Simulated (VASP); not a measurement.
# YbAlGa (P6_3/mmc) in VASP: further runs

The runs below take YbAlGa through single point, with PBEsol.

Everything below comes from runs of VASP 6.6.1. Logs are shortened: lines on timing, memory, paths and dates and some standing lists are left out, and cuts for length are marked.

## 1. The cell of the first run

The structure is hexagonal, space group P6_3/mmc (No. 194). Conventional cell: a = 4.556 Å, b = 4.556 Å, c = 7.152 Å, α = 90.00°, β = 90.00°, γ = 120.00°. Within 4.2 Å of Yb (site symmetry -3m) lie 6 Al at 3.18 Å and 6 Ga at 3.18 Å and 2 Yb at 3.58 Å. Within 3.6 Å of Al (site symmetry -6m2) lie 5 Ga at 2.63 to 3.58 Å and 6 Yb at 3.18 Å. Within 3.6 Å of Ga (site symmetry -6m2) lie 5 Al at 2.63 to 3.58 Å and 6 Yb at 3.18 Å.

## 2. Single point, PBEsol

INCAR

```
PREC = Accurate
ENCUT = 520
EDIFF = 1E-6
ISMEAR = -1
SIGMA = 0.15
LREAL = F
LASPH = T
NELM = 80
ALGO = Normal
ISIF = 2
LWAVE = F
LCHARG = F
GGA = PS
NBANDS = 49
```

KPOINTS

```
Automatic mesh
0
Gamma
  2 2 1
```

POSCAR

```
YbAlGa
1.0
    4.5559300000      0.0000000000      0.0000000000
   -2.2779650000      3.9455511179      0.0000000000
    0.0000000000      0.0000000000      7.1523320000
Yb Al Ga
2 2 2
Direct
    0.0000000000      0.0000000000      0.0000000000
    0.0000000000      0.0000000000      0.5000000000
    0.6666670000      0.3333330000      0.7500000000
    0.3333330000      0.6666670000      0.2500000000
    0.6666670000      0.3333330000      0.2500000000
    0.3333330000      0.6666670000      0.7500000000
```

Potentials or basis: VASP PAW PBE potentials, release 64 (Yb, Al, Ga_d).

Launch:

```console
> cat potpaw_PBE.64/Yb/POTCAR potpaw_PBE.64/Al/POTCAR potpaw_PBE.64/Ga_d/POTCAR > POTCAR
> mpirun -np 1 vasp_std > vasp.out
```

OUTCAR:

```text
PREC = Accurate
   ENCUT = 520
   EDIFF = 1E-6
   ISMEAR = -1
   LREAL = F
   LASPH = T
   NELM = 80
   ISIF = 2
   GGA = PS

 ion  position               nearest neighbor table
   1  0.000  0.000  0.000-   3 3.18   4 3.18   5 3.18   6 3.18   3 3.18   5 3.18   4 3.18   6 3.18
                             3 3.18   5 3.18   4 3.18   6 3.18   2 3.58   2 3.58
   2  0.000  0.000  0.500-   3 3.18   4 3.18   5 3.18   6 3.18   3 3.18   5 3.18   4 3.18   6 3.18
                             3 3.18   5 3.18   4 3.18   6 3.18   1 3.58   1 3.58
   3  0.667  0.333  0.750-   6 2.63   6 2.63   6 2.63   1 3.18   2 3.18   1 3.18   2 3.18   1 3.18
                             2 3.18
   4  0.333  0.667  0.250-   5 2.63   5 2.63   5 2.63   1 3.18   2 3.18   2 3.18   1 3.18   2 3.18
                             1 3.18
   5  0.667  0.333  0.250-   4 2.63   4 2.63   4 2.63   1 3.18   2 3.18   1 3.18   2 3.18   1 3.18
                             2 3.18
   6  0.333  0.667  0.750-   3 2.63   3 2.63   3 2.63   1 3.18   2 3.18   2 3.18   1 3.18   2 3.18
                             1 3.18

  LATTYP: Found a hexagonal cell.
 ALAT       =     4.5559300000
 C/A-ratio  =     1.5698950598

  Lattice vectors:

 A1 = (   4.5559300000,   0.0000000000,   0.0000000000)
 A2 = (  -2.2779650000,   3.9455511179,   0.0000000000)
 A3 = (   0.0000000000,   0.0000000000,   7.1523320000)

Analysis of symmetry for initial positions (statically):
=====================================================================
 Subroutine PRICEL returns:
 Original cell was already a primitive cell.

 Routine SETGRP: Setting up the symmetry group for a
 hexagonal supercell.

 Subroutine GETGRP returns: Found 24 space group operations
 (whereof 12 operations were pure point group operations)
 out of a pool of 24 trial point group operations.

The static configuration has the point symmetry D_3d.
 The point group associated with its full space group is D_6h.

Analysis of symmetry for dynamics (positions and initial velocities):
=====================================================================
 Subroutine PRICEL returns:
 Original cell was already a primitive cell.

 Routine SETGRP: Setting up the symmetry group for a
 hexagonal supercell.

 Subroutine GETGRP returns: Found 24 space group operations
 (whereof 12 operations were pure point group operations)
 out of a pool of 24 trial point group operations.

[... 92 lines left out ...]
   ISIF   =      2    stress and relaxation
   ISYM   =      2    0-nonsym 1-usesym 2-fastsym
   POTIM  = 0.5000    time-step for ionic-motion
   TEBEG  =    0.0;   TEEND  =   0.0 temperature during run
   PSTRESS=    0.0 pullay stress
   NELECT =      80.0000    total number of electrons
   NUPDOWN=      -1.0000    fix difference up-down
   EMIN   =  10.00;   EMAX   =-10.00  energy-range for DOS
   EFERMI =   0.00;   METHOD = LEGACY
   ISMEAR =    -1;   SIGMA  =   0.15  broadening in eV -4-tet -1-fermi 0-gaus
   EFERMI_NEDOS =   21; number of points for ismear=-14 and -15
   IALGO  =     38    algorithm
   IMIX   =      4    mixing-type and parameters
     AMIX     =   0.40;   BMIX     =  1.00
     AMIX_MAG =   1.60;   BMIX_MAG =  1.00
  volume/ion in A,a.u.               =      21.43       144.60
  Fermi-wavevector in a.u.,A,eV,Ry     =   1.397636  2.641149 26.577430  1.953386
  Thomas-Fermi vector in A             =   2.520873
   LORBIT       =      0    0 simple, 1 ext, 2 COOP (PROOUT), +10 PAW based schemes
   GGA     = PS    functional components
   LHFCALC =     F    Hartree Fock is set to
   AEXX    =    0.0000 exact exchange contribution
   IVDW    =     0    specifies the selected vdW correction
   LEPSILON=     F    determine dielectric tensor
   LRPA    =     F    only Hartree local field effects (RPA)
 non-spin polarized calculation
  energy-cutoff  :      520.00
  volume of cell :      128.57
 maximum number of plane-waves:      3466
 NGX is ok and might be reduce to    36
   NGX = 17   NGY = 17   NGZ = 27

 number of electron      79.9999969 magnetization

 Free energy of the ion-electron system (eV)
  ---------------------------------------------------
  ext. energy  EPLUGINS =         0.00000000
  ---------------------------------------------------
  free energy    TOTEN  =       -26.61572574 eV

  energy without entropy =      -26.21820156  energy(sigma->0) =      -26.41696365

 E-fermi :   4.3742     XC(G=0): -10.6711

 val. band max:        3.8425777968   @ k =   0.5000   0.0000   0.0000
 cond. band min:       4.5508347658   @ k =   0.0000   0.0000   0.0000
 fundamental gap:      0.7082569691
 Fermi energy:         4.3741517923

 k-point     1 :       0.0000    0.0000    0.0000
  band No.  band energies     occupation
      1     -47.2922      2.00000
      2     -47.2829      2.00000
      3     -19.7368      2.00000
      4     -19.5657      2.00000
      5     -19.5657      2.00000
      6     -19.5342      2.00000
[... 41 lines left out ...]
     48       6.8374      0.00000
     49       6.8375      0.00000

 k-point     2 :       0.5000    0.0000    0.0000
  band No.  band energies     occupation
      1     -47.2917      2.00000
      2     -47.2825      2.00000
      3     -19.7266      2.00000
      4     -19.6069      2.00000
      5     -19.5749      2.00000
      6     -19.5673      2.00000
[... 41 lines left out ...]
     48       8.9543      0.00000
     49       8.9813      0.00000

------------------------ aborting loop because EDIFF is reached ----------------------------------------

  FORCE on cell =-STRESS in cart. coord.  units (eV):
  Direction    XX          YY          ZZ          XY          YZ          ZX
  --------------------------------------------------------------------------------------
  -------------------------------------------------------------------------------------
  Total        0.3959425      0.3959425    -13.9522038      0.0000000      0.0000000     -0.0000000
  in kB        4.9341266      4.9341266   -173.8685410      0.0000000      0.0000000     -0.0000000
  external PRESSURE =     -54.6667626 kB  Pullay stress =       0.0000000 kB

 VOLUME and BASIS-vectors are now :
 -----------------------------------------------------------------------------
  energy-cutoff  :      520.00
  volume of cell :      128.57
      direct lattice vectors                 reciprocal lattice vectors
     4.555930000  0.000000000  0.000000000     0.219494154  0.126725009  0.000000000
    -2.277965000  3.945551118  0.000000000     0.000000000  0.253450018  0.000000000
     0.000000000  0.000000000  7.152332000     0.000000000  0.000000000  0.139814539

 POSITION                                       TOTAL-FORCE (eV/Angst)
 -----------------------------------------------------------------------------------
      0.00000      0.00000      0.00000         0.000000     -0.000000      0.000000
      0.00000      0.00000      3.57617         0.000000     -0.000000      0.000000
      2.27797      1.31518      5.36425         0.000000     -0.000000      0.000000
     -0.00000      2.63037      1.78808         0.000000     -0.000000      0.000000
      2.27797      1.31518      1.78808        -0.000000      0.000000      0.000000
     -0.00000      2.63037      5.36425         0.000000     -0.000000     -0.000000
 -----------------------------------------------------------------------------------
    total drift:                                0.000000     -0.000000      0.000000

  FREE ENERGIE OF THE ION-ELECTRON SYSTEM (eV)
  ---------------------------------------------------
  free  energy   TOTEN  =       -26.6157257414 eV

  energy  without entropy=      -26.2182015597  energy(sigma->0) =      -26.41696365
```

OSZICAR:

```text
N       E                     dE             d eps       ncg     rms          rms(c)
DAV:   1     0.644346592255E+03    0.64435E+03   -0.29323E+04   308   0.972E+03
DAV:   2     0.131161952061E+03   -0.51318E+03   -0.47880E+03   308   0.114E+03
DAV:   3    -0.368172239117E+01   -0.13484E+03   -0.13183E+03   261   0.280E+02
[... 45 lines left out ...]
DAV:  49    -0.266157320361E+02   -0.44659E-05   -0.20436E-06   176   0.349E-02    0.441E-02
DAV:  50    -0.266157263736E+02    0.56626E-05   -0.33095E-06   208   0.482E-02    0.219E-02
DAV:  51    -0.266157282560E+02   -0.18824E-05   -0.11274E-05   258   0.678E-02    0.324E-02
DAV:  52    -0.266157257835E+02    0.24725E-05   -0.33787E-06   202   0.455E-02    0.748E-03
DAV:  53    -0.266157257414E+02    0.42033E-07   -0.45151E-07   128   0.121E-02
   1 F= -.26615726E+02 E0= -.26416964E+02  d E =-.397524E+00
```

Wall time 2.5 min (1 thread of Intel Xeon 6975P-C (Granite Rapids), shared host); peak memory 0.25 GiB.

Results:

| Property | Result |
| --- | --- |
| Free energy | -26.6157 eV |
| Pressure | -5.5 GPa |
| Band gap on the k mesh | zero (bands 40 and 41 overlap by 0.77 eV) |

Caveat: the k points lie up to 0.88 Å⁻¹ apart, too coarse for converged energies and pressures of a metal; the PAW data sets were made with another functional, which shifts forces and pressure a little; spin-orbit coupling is left out, which moves the levels of the heavy elements.

(Continued in part 2 of 2.)
